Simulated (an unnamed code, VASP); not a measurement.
## Al36Ga11N48 (V_Ga) in two plane-wave programs

One calculation is typed for both programs; each brings its own data sets. How far apart do they land? The cell is taken from a series of runs on this material, whose earlier steps may have relaxed, scaled, displaced or heated it; both programs get it as it stands.

Calculated with the unnamed code; plane waves, with VASP 6.6.1 beside it; PBEsol.

### Step 1. Set-up

The cell holds 95 atoms: 36 Al, 11 Ga and 48 N. Its edges and angles: a = 10.087 Å, b = 9.390 Å, c = 10.836 Å, α = 90.0°, β = 90.0°, γ = 90.0°. It derives from Al3GaN4 (Al3GaN4 (Pm)). Nearest the centre at fractional (0.750, 0.667, 0.333): N90 at 2.10 Å, N91 at 2.11 Å, N88 at 2.12 Å, N82 at 2.12 Å, Al33 at 3.06 Å, Al32 at 3.07 Å, Al26 at 3.08 Å, Al15 at 3.08 Å.

### Step 2. The unnamed code: single point, PBEsol

The unnamed code runs on its default PAW (the set named soft_2) files.

With cell and atoms fixed, the geometry can't cause a difference; cores, projectors, grids and the points listed under the comparison can.

The input, input.yaml:

```yaml
crystal:
  checkpoint: "../qm1.relax_smeared.run"
  host: checkpoint
basis:
  ecutwfc: 420
  xc_grid: 2
hamiltonian:
  xc: pbesol
kpoints:
  mp_grid: { grid: [2, 2, 2], shift: [0.5, 0.5, 0.5] }
scf:
  occupations: { method: fermi_dirac, width: 0.01 }
  max_iter: 100
output:
  forces: true
  eigenvalues: true
  charged_corrections: { defect_position: [0.74971, 0.666667, 0.333101] }
checkpoint:
  read: "../qm1.relax_smeared.run"
  write: "../qm1.point_neutral.run"
  compress: false
  write_wavefunctions: false
  write_every: 100000
magnetization:
  spin_polarized: true
  initial_magnetization: 1
  spin_locking: { lock_magnetization: hard }
```

The run is started by

```
$ dft run input.yaml --threads 4 --pin off --max-ram 14131MiB --backend cpu --events-out ev --progress --plain --runs-dir out
```

Numbers of over 12 decimals in the logs are rounded to 6 here.

Output:

```text
checkpoint.read: neither the saved density nor the saved orbitals are used: the state is of another total charge, and does not settle where this run's electrons and spins go. The run starts from its atoms. Which states do: the manual's quickstart, A charge series.
crystal.checkpoint: the structure is that of <dir>, a `relax` run, at its step 5: its result, under pbesol at a charge of -1 e; 95 atoms read, 0 with a starting moment; this deck's charge is 0 e; no density is read with it (checkpoint.read); crystal.structure_sha256 for this input is
Engine: dft, aarch64-unknown-linux-gnu
Pseudopotentials: kind: paw
Pseudopotential: Al, paw, valence charge 3, recommended cutoff 420 eV (normal), Al.paw
Pseudopotential: Ga, paw, valence charge 13, recommended cutoff 420 eV (normal), Ga.paw
Pseudopotential: N, paw, valence charge 5, recommended cutoff 420 eV (normal), N.paw
Functional definition: PBEsol
  exchange = pbesol_x
  correlation = pbesol_c
Crystal: 95 atoms, lattice volume = 1026.364 Å³
Basis set: ecut = 420 eV, 20007 PW (Γ), exchange–correlation on 144×128×150 points (8 copies of the dense FFT grid, shifted against one another)
Bands: 341, of which v1, the nominal top of the filled ones, is band 246 counted from 1 (245 counted from 0)
Symmetry: 1 space group operations
Space group: P1 (ITA 1), of the structure as read, at distance tolerance 1.0e-4 Å
Magnetic group: BNS 1.1 (UNI 1), of the structure as read, at distance tolerance 1.0e-4 Å
k-points: 4 of 8 (time reversal used)
Non-local potential: Al, projectors of the file, l = 0: 2, l = 1: 2, l = 2: 1
Non-local potential: Ga, projectors of the file, l = 0: 2, l = 1: 2, l = 2: 3, l = 3: 1
Non-local potential: N, projectors of the file, l = 0: 2, l = 1: 2, l = 2: 1
PAW form: soft (Blöchl's): semilocal exchange-correlation on the pseudo side does not see the compensation charge
PAW frozen core: Al, regenerated for the run's functional, and the local potential with it (the file was generated under x = pbe(κ = 0.804, μ = 0.219515), c = pbe(β = 0.066725))
PAW frozen core: Ga, regenerated for the run's functional, and the local potential with it (the file was generated under x = pbe(κ = 0.804, μ = 0.219515), c = pbe(β = 0.066725))
PAW frozen core: N, regenerated for the run's functional, and the local potential with it (the file was generated under x = pbe(κ = 0.804, μ = 0.219515), c = pbe(β = 0.066725))
PAW one-centre angular grid: Al, 110 points (default); XC on 64 Gauss nodes
PAW one-centre angular grid: Ga, 590 points (default); XC on 64 Gauss nodes
PAW one-centre angular grid: N, 110 points (default); XC on 64 Gauss nodes
Initial density: superposition of atomic densities (chi_scale 0.1, normalization cell, long waves kept (reshape's long-wave potential 0.31 eV rms))
Starting moments: Σ|m| = 1 μB on 95 of 95 sites
Initial wavefunctions: pseudopotential atomic-orbital guess
Functional: x = pbesol(κ = 0.804, μ = 0.123457), c = pbesol(β = 0.046)
SCF iter   1: F=—  HF=-78389.914775 eV  |F-HF|=—  |Δ(HF+E_count)|=         —  Δρ=6.21e-2 (↑6.13e-2 ↓6.21e-2)  dr2=1.76e2  dr2_m=1.84e-1  M=1.000 μB ∫|m|=1.023 μB  β_m=0.30  ethr=3.10e-3  ⟨swp⟩=6.0  Hψ=10228  notcnv=0  defer=456
preconditioner: auto → Resta (q_TF=auto, 2.413 Å⁻¹)  ε∞=3.7  [insulator: Δε(μ)=0.037 eV  Ē_g=15.584 eV  σ=0.010 eV  W_gap=0.73  n_scr=248 (ndim 8)  ℏωp=25.7 eV  f_vac=0.000  D(μ)=19.28/eV (n_scr^D=102)  ε∞_Penn≈3.7]
spin=Collinear: Resta preconditioning applied to the charge; magnetization (m = ρ↑ − ρ↓) channel mixes plain (no charge-response kernel on spin).
SCF iter   2: F=—  HF=-78352.104806 eV  |F-HF|=—  |Δ(HF+E_count)|=    3.78e1  Δρ=3.63e-2 (↑3.51e-2 ↓3.63e-2)  dr2=6.16e1  dr2_m=2.21e-1  M=1.000 μB ∫|m|=1.028 μB  β_m=0.42  ethr=3.10e-3  ⟨swp⟩=3.0  Hψ=5168  notcnv=0  defer=704
SCF iter   3: F=—  HF=-78345.348627 eV  |F-HF|=—  |Δ(HF+E_count)|=    6.76e0  Δρ=3.05e-2 (↑2.51e-2 ↓3.05e-2)  dr2=4.19e1  dr2_m=1.90e-1  M=1.000 μB ∫|m|=1.081 μB  β_m=0.37  ethr=3.10e-3  ⟨swp⟩=3.0  Hψ=5216  notcnv=0  defer=712
SCF iter   4: F=—  HF=-78338.977769 eV  |F-HF|=—  |Δ(HF+E_count)|=    6.37e0  Δρ=1.65e-2 (↑1.54e-2 ↓1.65e-2)  dr2=1.24e1  dr2_m=1.68e-2  M=1.000 μB ∫|m|=1.089 μB  β_m=0.69  ethr=3.10e-3  ⟨swp⟩=2.0  Hψ=3528  notcnv=0  defer=730
SCF iter   5: F=—  HF=-78338.986057 eV  |F-HF|=—  |Δ(HF+E_count)|=   8.29e-3  Δρ=1.92e-2 (↑1.58e-2 ↓1.92e-2)  dr2=2.02e1  dr2_m=2.90e-1  M=1.000 μB ∫|m|=1.146 μB  β_m=0.52  ethr=2.52e-3  ⟨swp⟩=3.2  Hψ=3789  notcnv=0  defer=726
SCF iter   6: F=—  HF=-78337.633337 eV  |F-HF|=—  |Δ(HF+E_count)|=    1.35e0  Δρ=1.36e-2 (↑1.21e-2 ↓1.36e-2)  dr2=1.22e1  dr2_m=4.47e-2  M=1.000 μB ∫|m|=1.143 μB  β_m=0.54  ethr=2.52e-3  ⟨swp⟩=2.0  Hψ=2392  notcnv=0  defer=726
[...]
k-point 2 ↑: bands = [... 242 lower, 7.1149, 7.1706, 7.2279, 7.3010, 7.6163, 11.7527, 12.2321, 12.5139, ... 91 higher]
  k-point 3 ↓: bands = [... 242 lower, 7.1679, 7.2511, 7.4150, 7.8769, 8.1429, 11.7773, 12.3593, 12.4149, ... 91 higher]
```

It took 8.6 min on 4 threads of Arm Neoverse V2, shared host; peak memory 6.6 GiB.

In the SCF lines HF is the Harris–Foulkes energy and dr2 the Hartree energy of the density residual, in eV; the loop may stop once dr2 is under the threshold and the program's other checks hold. Hψ counts applications of the Hamiltonian.

### Step 3. VASP: single point, PBEsol

The same cell, functional, mesh and smearing now go to VASP, with its own data sets.

Lines of VASP's logs that name or quote its potential files are left out.

The input, INCAR:

```
SYSTEM = Al36Ga11N48
PREC = Accurate
ENCUT = 520
EDIFF = 1E-06
NELM = 200
ISMEAR = -1
SIGMA = 0.01
LREAL = Auto
ALGO = Normal
GGA = PS
NBANDS = 312
ISPIN = 2
MAGMOM = -0 -0 0 -0 0 0 0 0 0 0 0 0 0 0 0 0 0 -0 0 -0 0 -0 -0 -0 0 -0 0 -0 -0 -0 0 -0 0 -0 -0 0 0 -0 0 -0 0 0 0 -0 0 -0 -0 0.01 0 0 -0 -0 -0 -0 0 0.01 -0.01 0.02 -0 -0 0.01 -0 0 -0 -0.01 0.02 0.03 -0 0.01 -0 0 -0 0 0.09 -0 -0 -0 0 0.01 -0 -0 0.37 -0 -0 0 -0.05 0.02 0.29 -0 0.36 -0.41 -0 0 -0.05 -0
LORBIT = 11
LWAVE = .FALSE.
LCHARG = .FALSE.
ISIF = 2
ISYM = 0
NUPDOWN = 1
LASPH = .TRUE.
GGA_COMPAT = .FALSE.
KPAR = 4
```

The input, POSCAR:

```
Al36Ga11N48
1.0
   10.0869203595      0.0000000000      0.0002527838
    0.0000000000      9.3901567821      0.0000000000
   -0.0064481587      0.0000000000     10.8360190400
Al Ga N
36 11 48
Direct
    0.2495686646      0.1657593602      0.0840993096
    0.9993916854      0.1658447776      0.4167636349
    0.0003599208      0.9988073809      0.1660864839
[... 4 atom lines left out ...]
    0.9997907015      0.4999349607      0.4169354143
    0.0004007682      0.3327508221      0.1660211376
[... 4 atom lines left out ...]
    0.9994864803      0.8316895421      0.4169795285
    0.9980686623      0.6657709361      0.1672261537
[... 2 atom lines left out ...]
    0.0000357485      0.6659784264      0.6660888430
[... 2 atom lines left out ...]
    0.5002244619      0.9988298166      0.1660726571
[... 3 atom lines left out ...]
    0.7498075381      0.5003111127      0.0853580395
    0.5028580027      0.5002107791      0.4174566416
    0.5002215745      0.3327885314      0.1660533569
    0.7485931076      0.5001275211      0.5842314606
[... 2 atom lines left out ...]
    0.7499560314      0.8312218424      0.0852754449
    0.5028914791      0.8316248836      0.4175076892
    0.5040656085      0.6658511336      0.1674732983
    0.7487930359      0.8322254874      0.5840208237
[... 1 atom line left out ...]
    0.5001670080      0.6660181926      0.6662906756
[... 6 atom lines left out ...]
    0.7480902135      0.9952998352      0.3309987253
[... 1 atom line left out ...]
    0.7480774859      0.3359313358      0.3311234855
[... 2 atom lines left out ...]
    0.0566580666      0.9997170270      0.3327228747
[... 7 atom lines left out ...]
    0.0565324151      0.3320462749      0.3327500180
    0.0623138976      0.4983759775      0.0838717474
    0.3123943988      0.4976381909      0.4211823147
[... 2 atom lines left out ...]
    0.0618660762      0.4996559930      0.5843860429
[... 2 atom lines left out ...]
    0.0574550668      0.6658100848      0.3335606398
    0.0623499980      0.8331717947      0.0839253702
    0.3125959352      0.8342550450      0.4213079134
    0.3121825713      0.6658268502      0.1619853892
[... 1 atom line left out ...]
    0.0618884322      0.8322440053      0.5846047360
[... 2 atom lines left out ...]
    0.5546678601      0.9998263639      0.3329842255
[... 2 atom lines left out ...]
    0.8116073258      0.9996634140      0.1623215956
[... 3 atom lines left out ...]
    0.8103286989      0.0006399873      0.6649473815
    0.5546451663      0.3318542449      0.3330436650
    0.5606560050      0.4982332828      0.0831936873
    0.8172148608      0.4824467800      0.4280388036
    0.8115692505      0.3317717062      0.1623684385
[... 1 atom line left out ...]
    0.5601203626      0.4989192974      0.5851512657
    0.8114767284      0.4976364194      0.9193539043
    0.8103508127      0.3318959497      0.6646615231
    0.5397829776      0.6658578321      0.3341126070
    0.5607435584      0.8333592440      0.0832353649
    0.8170115982      0.8483195940      0.4276620184
    0.8165745499      0.6656579679      0.1486631608
[... 1 atom line left out ...]
    0.5602519052      0.8330184719      0.5852063424
    0.8115024957      0.8340925523      0.9194961221
    0.8110811082      0.6661049065      0.6641983468
```

The input, KPOINTS:

```
Points of the shifted mesh
8
Reciprocal
 0.2500000000  0.2500000000  0.2500000000 1
 0.2500000000  0.2500000000  0.7500000000 1
 0.2500000000  0.7500000000  0.2500000000 1
 0.2500000000  0.7500000000  0.7500000000 1
 0.7500000000  0.2500000000  0.2500000000 1
 0.7500000000  0.2500000000  0.7500000000 1
 0.7500000000  0.7500000000  0.2500000000 1
 0.7500000000  0.7500000000  0.7500000000 1
```

PAW data sets: Al, Ga_d and N (PBE family, release 64).

The run is started by

```
$ mpirun -np 8 vasp_std
```

Output:

```text
[banner, memory and clock lines left out]
running    8 mpi-ranks, on    1 nodes
[...]
|                                                                             |
|           W    W    AA    RRRRR   N    N  II  N    N   GGGG   !!!           |
|           W    W   A  A   R    R  NN   N  II  NN   N  G    G  !!!           |
|           W    W  A    A  R    R  N N  N  II  N N  N  G       !!!           |
|           W WW W  AAAAAA  RRRRR   N  N N  II  N  N N  G  GGG   !            |
|           WW  WW  A    A  R   R   N   NN  II  N   NN  G    G                |
|           W    W  A    A  R    R  N    N  II  N    N   GGGG   !!!           |
|                                                                             |
|     For optimal performance we recommend to set                             |
|       NCORE = 2 up to number-of-cores-per-socket                            |
|     NCORE specifies how many cores store one orbital (NPAR=cpu/NCORE).      |
|     This setting can greatly improve the performance of VASP for DFT.       |
[...]
|                                                                             |
|     You enforced a specific xc type in the INCAR file but a different       |
|     [... a line on the potential file left out ...]
|     I HOPE YOU KNOW WHAT YOU ARE DOING!                                     |
|                                                                             |

 LDA part: xc-table for (Slater+PW92), standard interpolation
 POSCAR, INCAR and KPOINTS ok, starting setup
[...]
entering main loop
       N       E                     dE             d eps       ncg     rms          rms(c)
DAV:   1     0.688849864002E+04    0.68885E+04   -0.17978E+05  9984   0.194E+03
DAV:   2     0.123324773456E+04   -0.56553E+04   -0.52969E+04 10328   0.569E+02
DAV:   3    -0.587869204243E+03   -0.18211E+04   -0.16932E+04 14104   0.243E+02
DAV:   4    -0.799094050432E+03   -0.21122E+03   -0.20787E+03 14320   0.891E+01
[...]
DAV:  26    -0.709465540067E+03   -0.37046E-06   -0.20732E-05 13016   0.109E-02    0.140E-02
DAV:  27    -0.709465541095E+03   -0.10280E-05   -0.29425E-06  7344   0.446E-03    0.103E-02
DAV:  28    -0.709465541802E+03   -0.70729E-06   -0.30309E-06  7792   0.511E-03
   1 F= -.70946554E+03 E0= -.70946554E+03  d E =-.314773E-07  mag=     1.0000
```

Hardware: 8 MPI ranks of Intel Xeon Platinum 8259CL at 2.50GHz (Skylake/Cascade Lake), shared host.

OUTCAR, selected parts (step 3):

```text
  FREE ENERGIE OF THE ION-ELECTRON SYSTEM (eV)
  ---------------------------------------------------
  free  energy   TOTEN  =      -709.4655418022 eV

  energy  without entropy=     -709.4655417707  energy(sigma->0) =     -709.46554179

 magnetization (x)
# of ion       s       p       d       tot
------------------------------------------
    1       -0.000  -0.000   0.000  -0.000
    2       -0.000  -0.000   0.000  -0.001
    3        0.000   0.000   0.000   0.000
    4       -0.000  -0.000   0.000  -0.000
    5        0.000   0.000   0.000   0.000
    6        0.000   0.000   0.000   0.000
    7       -0.000  -0.000   0.000  -0.000
    8       -0.001  -0.002   0.000  -0.003
    9        0.000   0.000   0.000   0.000
   10        0.000   0.001   0.000   0.001
   11        0.000   0.000   0.000   0.000
   12        0.000   0.000   0.000   0.000
   13       -0.000  -0.000   0.000  -0.000
[...]
--------------------------------------------------
tot          0.014   0.656   0.022   0.692
```

The run ends at a pressure of 0.42 GPa, with forces up to 1.2 eV/Å.

### Step 4. Comparison

Known differences besides the potentials themselves: VASP starts from the moments at which the unnamed code ended; the cutoff is 420 eV in the unnamed code and 520 eV in VASP (PREC = Accurate, projectors in real space); the unnamed code makes its cores anew for this functional, VASP keeps those of its PBE data sets; site moments are counted in spheres of each program's own size. Total energies have different zeros and are not compared.

Compared:

```csv
quantity,unnamed code,VASP,difference
"total moment, fixed by the input (μB)",1.00,1.00,0.00
moment on N91 (μB),-0.41,-0.41,-0.01
moment on N82 (μB),0.37,0.36,+0.01
moment on N90 (μB),0.36,0.35,+0.01
moment on N88 (μB),0.29,0.28,+0.01
moment on N74 (μB),0.09,0.08,0.00
```

Forces on 9 of the 95 atoms, those with the largest forces and the largest differences (eV/Å; atoms numbered as in POSCAR):

```csv
atom,"unnamed code x, y, z","VASP x, y, z"
Al15,"1.110, 0.000, 0.086","1.122, 0.001, 0.090"
Al25,"-0.479, -0.993, -0.314","-0.483, -1.004, -0.320"
Al26,"-0.156, -0.516, 0.317","-0.158, -0.523, 0.322"
Al31,"-0.493, 0.967, -0.291","-0.497, 0.971, -0.294"
Al32,"-0.143, 0.493, 0.313","-0.142, 0.497, 0.318"
Al33,"-0.311, -0.005, -0.566","-0.309, -0.003, -0.573"
Ga45,"-0.215, -0.465, -0.173","-0.206, -0.450, -0.161"
N82,"-0.029, 0.345, -0.062","-0.043, 0.326, -0.083"
N90,"-0.041, -0.299, -0.062","-0.054, -0.281, -0.084"
```

The forces differ by 5.3 meV/Å r.m.s., which is 2.9 % of the r.m.s. force of 0.184 eV/Å (both taken over all components).

### Step 5. What came out

```yaml
r_m_s_force_difference_single_point_pbesol: 5.3 meV/Å
```

What this shows: The r.m.s. force difference is 5.3 meV/Å (single point, PBEsol), within the 12 meV/Å picked in this series as the mark of a large difference. How closely two codes agree says nothing of how well the functional describes the real material.

[Lines on the potential files, build, host, timing and source positions are cut from VASP's logs without a mark.]

[Logs are printed without paths, hosts, clocks, repeated set-up lines and the standing remarks that a program may print on its own settings, such as how far it seeks lower states.]

[Hosts, paths, dates, database ids (printed as entryN), source tags and the programs' standing remarks are cut or masked in the printed files.]

[VASP runs that did not converge can be left out without a line of their own.]
